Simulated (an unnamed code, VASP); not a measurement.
**Al36Ga12HN48 (H transfer from N to N) in two plane-wave programs**

One calculation is typed for both programs; each brings its own data sets. How far apart do they land? The unnamed-code run is a path of several images between two structures; VASP solves one of them, and the two are compared there.

Main program and level: unnamed code; plane waves, with VASP 6.6.1 beside it; PBEsol.

### 1. The structure

The cell holds 97 atoms: 36 Al, 12 Ga, 48 N and 1 H. Its edges and angles: a = 10.087 Å, b = 9.390 Å, c = 10.836 Å, α = 90.0°, β = 90.0°, γ = 90.0°. It derives from Al3GaN4 (Al3GaN4 (Pm)). Nearest the centre at fractional (0.437, 0.500, 0.502): H97 at 0.85 Å, Al26 at 1.26 Å, N86 at 1.48 Å, N59 at 1.51 Å, Al10 at 2.15 Å, Al30 at 2.57 Å, Al36 at 2.57 Å, N64 at 2.64 Å. The cell carries charge +1.

### 2. The unnamed code: path of images, PBEsol

The unnamed code runs on its default PAW (the set named soft_2) files.

With cell and atoms fixed, the geometry can't cause a difference; cores, projectors, grids and the points listed under the comparison can.

The input, input.yaml:

```yaml
crystal:
  lattice:
    - [10.08692303, 0.0, 0.00025291]
    - [0.0, 9.39015873, 0.0]
    - [-0.00644803, 0.0, 10.83602103]
  atoms:
    - { symbol: Al, position: [0.25053947, 0.16659743, 0.08332311] }
    - { symbol: Al, position: [0.00118995, 0.16658447, 0.4167074] }
    - { symbol: Al, position: [0.00144429, 8.271e-05, 0.16537278] }
    - { symbol: Ga, position: [0.25006325, 4.11e-05, 0.33225688] }
    - { symbol: "N", position: [0.05633357, 9.665e-05, 0.33279634] }
    - { symbol: "N", position: [0.0619914, 0.16675281, 0.08311672] }
    - { symbol: "N", position: [0.31282608, 0.16687181, 0.41971527] }
    - { symbol: "N", position: [0.31240925, 4.556e-05, 0.16263708] }
    - { symbol: Al, position: [0.24994969, 0.16663959, 0.58285492] }
    - { symbol: Al, position: [0.00141365, 0.16642465, 0.91716796] }
    - { symbol: Al, position: [0.00146639, 8.08e-05, 0.66572469] }
    - { symbol: Ga, position: [0.24999381, 5.208e-05, 0.83290555] }
    - { symbol: "N", position: [0.05639831, 9.441e-05, 0.8326799] }
    - { symbol: "N", position: [0.06118709, 0.16730361, 0.58331797] }
    - { symbol: "N", position: [0.31314986, 0.167024, 0.9194344] }
    - { symbol: "N", position: [0.3119502, 5.398e-05, 0.66258848] }
    - { symbol: Al, position: [0.25051006, 0.50003851, 0.08338504] }
    - { symbol: Al, position: [-0.00129122, 0.50010489, 0.41573079] }
    - { symbol: Al, position: [0.00152627, 0.33338557, 0.1649252] }
    - { symbol: Ga, position: [0.2497719, 0.33304699, 0.33265455] }
    - { symbol: "N", position: [0.05578629, 0.33395864, 0.33288343] }
    - { symbol: "N", position: [0.06194667, 0.5000808, 0.08291791] }
    - { symbol: "N", position: [0.31513836, 0.50010934, 0.4215332] }
    - { symbol: "N", position: [0.31222703, 0.3334995, 0.16303205] }
    - { symbol: Al, position: [0.24296713, 0.50004136, 0.58325716] }
    - { symbol: Al, position: [0.00117365, 0.50009789, 0.9171208] }
    - { symbol: Al, position: [-0.00109599, 0.33243955, 0.66588215] }
    - { symbol: Ga, position: [0.24954104, 0.3335323, 0.83309059] }
    - { symbol: "N", position: [0.05561388, 0.33343224, 0.83217329] }
    - { symbol: "N", position: [0.05711889, 0.50008074, 0.58296067] }
    - { symbol: "N", position: [0.31284611, 0.50010555, 0.91953085] }
    - { symbol: "N", position: [0.31343523, 0.334902, 0.66194493] }
    - { symbol: Al, position: [0.25054036, 0.83348169, 0.08331433] }
    - { symbol: Al, position: [0.00119204, 0.83361884, 0.41670631] }
    - { symbol: Al, position: [0.00153062, 0.66678114, 0.16492387] }
    - { symbol: Ga, position: [0.24977742, 0.66705025, 0.33264996] }
    - { symbol: "N", position: [0.05579554, 0.66623566, 0.33288207] }
    - { symbol: "N", position: [0.06199079, 0.83341158, 0.0831132] }
    - { symbol: "N", position: [0.31283244, 0.83333189, 0.4197221] }
    - { symbol: "N", position: [0.31222903, 0.66659771, 0.16301991] }
    - { symbol: Al, position: [0.24995024, 0.8334331, 0.58285994] }
    - { symbol: Al, position: [0.00141224, 0.83377398, 0.91716563] }
    - { symbol: Al, position: [-0.00109533, 0.66772484, 0.66588012] }
    - { symbol: Ga, position: [0.24953612, 0.66655957, 0.8330909] }
    - { symbol: "N", position: [0.05561015, 0.66675328, 0.83217637] }
    - { symbol: "N", position: [0.06119455, 0.83285421, 0.58331516] }
    - { symbol: "N", position: [0.31314804, 0.83319692, 0.91941878] }
    - { symbol: "N", position: [0.31343321, 0.66520025, 0.66195775] }
    - { symbol: Al, position: [0.75135539, 0.16626137, 0.08316788] }
    - { symbol: Al, position: [0.50025179, 0.16600809, 0.41617951] }
    - { symbol: Al, position: [0.50113955, 8.246e-05, 0.16575161] }
    - { symbol: Ga, position: [0.7504948, 4.825e-05, 0.33215659] }
    - { symbol: "N", position: [0.55635266, 9.785e-05, 0.33283815] }
    - { symbol: "N", position: [0.56237628, 0.16590344, 0.08315142] }
    - { symbol: "N", position: [0.81324654, 0.16666168, 0.41952869] }
    - { symbol: "N", position: [0.81258313, 4.702e-05, 0.1628042] }
    - { symbol: Al, position: [0.75132101, 0.16541875, 0.58259249] }
    - { symbol: Al, position: [0.50083521, 0.16529311, 0.91846845] }
    - { symbol: Al, position: [0.50051828, 8.286e-05, 0.66548127] }
    - { symbol: Ga, position: [0.75055018, 4.484e-05, 0.83268711] }
    - { symbol: "N", position: [0.55615075, 9.757e-05, 0.8322262] }
    - { symbol: "N", position: [0.56232787, 0.16515926, 0.58235716] }
[... 2 lines left out ...]
    - { symbol: Al, position: [0.75095895, 0.50003997, 0.0834047] }
    - { symbol: Al, position: [0.501904, 0.50011389, 0.40275174] }
    - { symbol: Al, position: [0.50096223, 0.33218959, 0.16333471] }
    - { symbol: Ga, position: [0.7511977, 0.33172142, 0.33124165] }
[... 4 lines left out ...]
    - { symbol: Al, position: [0.7544611, 0.50004051, 0.58291315] }
    - { symbol: Al, position: [0.50032, 0.50009981, 0.91788798] }
    - { symbol: Al, position: [0.50139452, 0.32112595, 0.67191449] }
    - { symbol: Ga, position: [0.75094167, 0.33305345, 0.83441579] }
[... 7 lines left out ...]
    - { symbol: Ga, position: [0.75120012, 0.66838477, 0.33123821] }
[... 7 lines left out ...]
    - { symbol: Ga, position: [0.75093878, 0.6670318, 0.83441154] }
[... 4 lines left out ...]
    - { symbol: H, position: [0.45220675, 0.50006387, 0.57938224] }
total_charge: 1
basis:
  ecutwfc: 420
  xc_grid: 2
hamiltonian:
  xc: pbesol
kpoints:
  mp_grid: { grid: [1, 1, 1], shift: [0.25, 0.25, 0.25] }
scf:
  occupations: { method: fixed }
  max_iter: 120
output:
  forces: true
neb:
  images: 5
  f_tol: 0.04
  climbing: true
  initial_path: idpp
  max_iterations: 45
  order_check: false
  final_atoms:
[... 3 lines left out ...]
    - { symbol: Ga, position: [0.2511094, 4.785e-05, 0.33257352] }
[... 7 lines left out ...]
    - { symbol: Ga, position: [0.2504195, 4.204e-05, 0.83260829] }
[... 7 lines left out ...]
    - { symbol: Ga, position: [0.24197776, 0.32832112, 0.33004474] }
[... 7 lines left out ...]
    - { symbol: Ga, position: [0.25077561, 0.33323956, 0.83384015] }
[... 7 lines left out ...]
    - { symbol: Ga, position: [0.24203645, 0.67177963, 0.3300271] }
[... 7 lines left out ...]
    - { symbol: Ga, position: [0.25077343, 0.66686073, 0.83384211] }
[... 7 lines left out ...]
    - { symbol: Ga, position: [0.74837691, 5.269e-05, 0.33291046] }
[... 7 lines left out ...]
    - { symbol: Ga, position: [0.75016631, 4.315e-05, 0.83250563] }
[... 7 lines left out ...]
    - { symbol: Ga, position: [0.75793353, 0.32113703, 0.32631271] }
[... 5 lines left out ...]
    - { symbol: Al, position: [0.50087649, 0.50010006, 0.91734806] }
    - { symbol: Al, position: [0.5005062, 0.33356809, 0.6658318] }
    - { symbol: Ga, position: [0.74951839, 0.33213875, 0.83490613] }
[... 4 lines left out ...]
    - { symbol: Al, position: [0.74997045, 0.8350195, 0.0818546] }
    - { symbol: Al, position: [0.50015852, 0.83267379, 0.41768294] }
    - { symbol: Al, position: [0.50044144, 0.66652937, 0.16597904] }
    - { symbol: Ga, position: [0.75794246, 0.67900526, 0.32627755] }
    - { symbol: "N", position: [0.56105601, 0.66878445, 0.33207876] }
    - { symbol: "N", position: [0.56138122, 0.83319981, 0.0837115] }
    - { symbol: "N", position: [0.81410129, 0.83651221, 0.42172605] }
    - { symbol: "N", position: [0.81310289, 0.66732438, 0.15906913] }
    - { symbol: Al, position: [0.74975321, 0.83413422, 0.5846794] }
    - { symbol: Al, position: [0.50087016, 0.83368295, 0.91721799] }
    - { symbol: Al, position: [0.50050835, 0.66658919, 0.6658324] }
    - { symbol: Ga, position: [0.74951653, 0.66796077, 0.83491072] }
    - { symbol: "N", position: [0.55579416, 0.66682741, 0.83309783] }
    - { symbol: "N", position: [0.56110432, 0.83284258, 0.58336803] }
    - { symbol: "N", position: [0.81362137, 0.83439798, 0.91980675] }
    - { symbol: "N", position: [0.81362392, 0.6699046, 0.6655483] }
    - { symbol: H, position: [0.38779459, 0.49983799, 0.41232694] }
```

Command:

```console
dft run input.yaml --threads 32 --pin off --max-ram 84787MiB --backend cuda --events-out ev --progress --plain --runs-dir out --max-vram 78GiB
```

Numbers of over 12 decimals in the logs are rounded to 6 here.

Output:

```text
Warning: neb: disabling space-group detection — the band's intermediate images generally break the endpoint symmetry, so the full k-mesh is solved, and no spatial operation symmetrises the density, except that a semilocal band can use its path's symmetry ahead of convergence
Engine: dft, aarch64-unknown-linux-gnu
Pseudopotentials: kind: paw
Pseudopotential: Al, paw, valence charge 3, recommended cutoff 420 eV (normal), Al.paw
Pseudopotential: Ga, paw, valence charge 13, recommended cutoff 420 eV (normal), Ga.paw
Pseudopotential: N, paw, valence charge 5, recommended cutoff 420 eV (normal), N.paw
Pseudopotential: H, paw, valence charge 1, recommended cutoff 420 eV (normal), H.paw
Functional definition: PBEsol
  exchange = pbesol_x
  correlation = pbesol_c
parallel-image band execution: 3 concurrent image workers
NEB image 0
[...]
Crystal: 97 atoms, lattice volume = 1026.364 Å³
Basis set: ecut = 420 eV, 20007 PW (Γ), exchange–correlation on 144×128×150 points (8 copies of the dense FFT grid, shifted against one another)
Bands: 349, of which v1, the nominal top of the filled ones, is band 252 counted from 1 (251 counted from 0)
Symmetry: 1 space group operations
k-points: 1
Non-local potential: Al, projectors of the file, l = 0: 2, l = 1: 2, l = 2: 1
Non-local potential: Ga, projectors of the file, l = 0: 2, l = 1: 2, l = 2: 3, l = 3: 1
Non-local potential: N, projectors of the file, l = 0: 2, l = 1: 2, l = 2: 1
Non-local potential: H, projectors of the file, l = 0: 2, l = 1: 1
PAW form: soft (Blöchl's): semilocal exchange-correlation on the pseudo side does not see the compensation charge
PAW frozen core: Al, regenerated for the run's functional, and the local potential with it (the file was generated under x = pbe(κ = 0.804, μ = 0.219515), c = pbe(β = 0.066725))
PAW frozen core: Ga, regenerated for the run's functional, and the local potential with it (the file was generated under x = pbe(κ = 0.804, μ = 0.219515), c = pbe(β = 0.066725))
PAW frozen core: N, regenerated for the run's functional, and the local potential with it (the file was generated under x = pbe(κ = 0.804, μ = 0.219515), c = pbe(β = 0.066725))
PAW one-centre angular grid: Al, 110 points (default); XC on 64 Gauss nodes
PAW one-centre angular grid: Ga, 590 points (default); XC on 64 Gauss nodes
PAW one-centre angular grid: N, 110 points (default); XC on 64 Gauss nodes
PAW one-centre angular grid: H, 110 points (default); XC on 64 Gauss nodes
Initial density: superposition of atomic densities (neutral atoms scaled as one to the charged cell's electrons: chi_scale 0, normalization atom), corrected by the library's trained network
Initial wavefunctions: pseudopotential atomic-orbital guess
[...]
Functional: x = pbesol(κ = 0.804, μ = 0.123457), c = pbesol(β = 0.046)
SCF iter   1: F=—  HF=-82112.295260 eV  |F-HF|=—  |Δ(HF+E_count)|=         —  Δρ=9.69e-3  dr2=1.25e0  ethr=1.77e-3  ⟨swp⟩=5.0  Hψ=1163  notcnv=0  defer=95
preconditioner: auto → Resta (q_TF=auto, 2.423 Å⁻¹)  ε∞=4.1  [insulator: Δε(μ)=4.324 eV  Ē_g=14.786 eV  n_scr=252 (ndim 8)  ℏωp=26.0 eV  f_vac=0.000  ε∞_Penn≈4.1]
SCF iter   2: F=—  HF=-82111.935343 eV  |F-HF|=—  |Δ(HF+E_count)|=   3.60e-1  Δρ=1.95e-3  dr2=7.89e-2  ethr=2.49e-4  ⟨swp⟩=2.0  Hψ=476  notcnv=0  defer=95
[...]
SCF iter   9: F=-82111.898871 eV  HF=-82111.898871 eV  |F-HF|=4.99e-8  |Δ(HF+E_count)|=   2.79e-8  Δρ=2.42e-6  dr2=6.54e-8  ethr=1.98e-11  ⟨swp⟩=4.0  Hψ=998  notcnv=0
SCF 1 converged in 9 iterations: F = -82111.898871 eV  dr2 = 6.54e-8
  greatest PAW one-centre occupation: 0.996 electrons in one spin orbital (limit 2), on the Ga atom at site 67 (counted from 0), in its partial waves of l = 2
[...]
NSCF: frozen V_eff on 1 k-points
NEB image 6
[...]
preconditioner: auto → Resta (q_TF=auto, 2.423 Å⁻¹)  ε∞=4.1  [insulator: Δε(μ)=4.291 eV  Ē_g=14.809 eV  n_scr=252 (ndim 8)  ℏωp=26.0 eV  f_vac=0.000  ε∞_Penn≈4.1]
[...]
SCF 2 converged in 10 iterations: F = -82112.077214 eV  dr2 = 4.19e-9
  greatest PAW one-centre occupation: 0.996 electrons in one spin orbital (limit 2), on the Ga atom at site 83 (counted from 0), in its partial waves of l = 2
[...]
SCF 3 converged in 10 iterations: F = -82111.230948 eV  dr2 = 5.84e-9
[...]
SCF 5 converged in 10 iterations: F = -82110.210388 eV  dr2 = 1.96e-8
[...]
SCF 7 converged in 9 iterations: F = -82111.492946 eV  dr2 = 9.48e-8
[...]
SCF 9 converged in 9 iterations: F = -82111.057540 eV  dr2 = 1.06e-8
[...]
SCF 11 converged in 8 iterations: F = -82111.619499 eV  dr2 = 6.90e-8
[...]
SCF 13 converged in 9 iterations: F = -82111.583269 eV  dr2 = 1.39e-8
[...]
SCF 15 converged in 9 iterations: F = -82111.516688 eV  dr2 = 2.04e-8
[...]
SCF 17 converged in 8 iterations: F = -82111.932845 eV  dr2 = 3.05e-8
[...]
SCF 19 converged in 8 iterations: F = -82111.308983 eV  dr2 = 9.56e-8
[...]
SCF 21 converged in 9 iterations: F = -82111.756717 eV  dr2 = 1.03e-8
[...]
SCF 23 converged in 6 iterations: F = -82111.772627 eV  dr2 = 5.83e-8
[...]
SCF 25 converged in 7 iterations: F = -82111.732534 eV  dr2 = 6.29e-8
[...]
SCF 27 converged in 7 iterations: F = -82112.044433 eV  dr2 = 1.60e-8
[...]
SCF 29 converged in 8 iterations: F = -82111.373422 eV  dr2 = 2.89e-8
[...]
SCF 31 converged in 7 iterations: F = -82111.880914 eV  dr2 = 7.44e-8
[...]
SCF 33 converged in 6 iterations: F = -82111.766906 eV  dr2 = 4.40e-8
[...]
SCF 35 converged in 8 iterations: F = -82111.787752 eV  dr2 = 6.47e-9
[...]
SCF 37 converged in 6 iterations: F = -82112.043526 eV  dr2 = 2.24e-8
[...]
SCF 39 converged in 7 iterations: F = -82111.363964 eV  dr2 = 3.81e-8
[...]
SCF 41 converged in 6 iterations: F = -82111.889049 eV  dr2 = 6.29e-8
[...]
SCF 43 converged in 6 iterations: F = -82111.787882 eV  dr2 = 7.44e-9
[...]
SCF 45 converged in 6 iterations: F = -82111.776794 eV  dr2 = 2.23e-8
[...]
SCF 47 converged in 5 iterations: F = -82112.041161 eV  dr2 = 8.50e-8
[...]
- { symbol: Al, position: [0.249110, 0.834018, 0.585112] }
    - { symbol: Al, position: [0.00086832, 0.833632, 0.917718] }
    - { symbol: Al, position: [-0.00276785, 0.667831, 0.666537] }
    - { symbol: Ga, position: [0.248405, 0.667282, 0.835520] }
    - { symbol: N, position: [0.054507, 0.666675, 0.833017] }
    - { symbol: N, position: [0.060481, 0.833126, 0.584266] }
    - { symbol: N, position: [0.313102, 0.833269, 0.921347] }
    - { symbol: N, position: [0.309125, 0.666640, 0.664858] }
    - { symbol: Al, position: [0.751873, 0.166270, 0.082140] }
    - { symbol: Al, position: [0.501551, 0.165505, 0.416203] }
    - { symbol: Al, position: [0.502295, 8.289868161839384e-5, 0.164570] }
    - { symbol: Ga, position: [0.751440, 4.708277593951478e-5, 0.331885] }
    - { symbol: N, position: [0.557311, 0.000105059, 0.331968] }
    - { symbol: N, position: [0.562845, 0.165846, 0.081089] }
    - { symbol: N, position: [0.814530, 0.166240, 0.419675] }
    - { symbol: N, position: [0.813071, 4.954402571591309e-5, 0.162319] }
    - { symbol: Al, position: [0.749876, 0.166038, 0.582632] }
    - { symbol: Al, position: [0.500747, 0.166070, 0.916017] }
    - { symbol: Al, position: [0.500153, 8.018539253728801e-5, 0.664836] }
    - { symbol: Ga, position: [0.749748, 4.676877033649039e-5, 0.832209] }
    - { symbol: N, position: [0.555688, 9.655915288226187e-5, 0.831330] }
    - { symbol: N, position: [0.560943, 0.166750, 0.582177] }
    - { symbol: N, position: [0.812975, 0.166737, 0.918617] }
    - { symbol: N, position: [0.811347, 4.3845388562887965e-5, 0.662341] }
    - { symbol: Al, position: [0.751989, 0.500038, 0.082697] }
    - { symbol: Al, position: [0.519794, 0.500118, 0.396614] }
    - { symbol: Al, position: [0.502016, 0.331515, 0.161290] }
    - { symbol: Ga, position: [0.754532, 0.329673, 0.329590] }
    - { symbol: N, position: [0.560258, 0.328167, 0.327178] }
    - { symbol: N, position: [0.562546, 0.500076, 0.082274] }
    - { symbol: N, position: [0.808542, 0.500121, 0.418107] }
    - { symbol: N, position: [0.814819, 0.333105, 0.161192] }
    - { symbol: Al, position: [0.747855, 0.500047, 0.581605] }
    - { symbol: Al, position: [0.500112, 0.500102, 0.916383] }
    - { symbol: Al, position: [0.497616, 0.328954, 0.666685] }
    - { symbol: Ga, position: [0.749192, 0.333350, 0.833064] }
    - { symbol: N, position: [0.555065, 0.333806, 0.831652] }
    - { symbol: N, position: [0.547325, 0.500089, 0.575639] }
    - { symbol: N, position: [0.812409, 0.500104, 0.918981] }
    - { symbol: N, position: [0.807491, 0.334539, 0.661646] }
    - { symbol: Al, position: [0.751878, 0.833812, 0.082137] }
    - { symbol: Al, position: [0.501549, 0.834710, 0.416208] }
    - { symbol: Al, position: [0.502013, 0.668656, 0.161274] }
    - { symbol: Ga, position: [0.754548, 0.670444, 0.329584] }
    - { symbol: N, position: [0.560271, 0.672060, 0.327156] }
    - { symbol: N, position: [0.562851, 0.834323, 0.081081] }
    - { symbol: N, position: [0.814543, 0.833975, 0.419673] }
    - { symbol: N, position: [0.814826, 0.666995, 0.161193] }
    - { symbol: Al, position: [0.749876, 0.834035, 0.582633] }
    - { symbol: Al, position: [0.500751, 0.834133, 0.916012] }
    - { symbol: Al, position: [0.497610, 0.671200, 0.666679] }
    - { symbol: Ga, position: [0.749189, 0.666742, 0.833062] }
    - { symbol: N, position: [0.555062, 0.666382, 0.831653] }
    - { symbol: N, position: [0.560933, 0.833397, 0.582176] }
    - { symbol: N, position: [0.812971, 0.833476, 0.918611] }
    - { symbol: N, position: [0.807493, 0.665563, 0.661644] }
    - { symbol: H, position: [0.421442, 0.500011, 0.524450] }
```

Wall time 21 s (1 × NVIDIA GB200 (shared by up to 2 runs) with 32 threads of Arm Neoverse V2, shared host); peak memory 2.2 GiB.

The column dr2 measures how far the density is from self-consistency, as an energy; F and HF (Harris–Foulkes) agree once it is small.

[end of part 1 of 2]

[Lines on the potential files, build, host, timing and source positions are cut from VASP's logs without a mark.]

[Logs are printed without paths, hosts, clocks, repeated set-up lines and the standing remarks that a program may print on its own settings, such as how far it seeks lower states.]

[Hosts, paths, dates, database ids (printed as entryN), source tags and the programs' standing remarks are cut or masked in the printed files.]

[VASP runs that did not converge can be left out without a line of their own.]
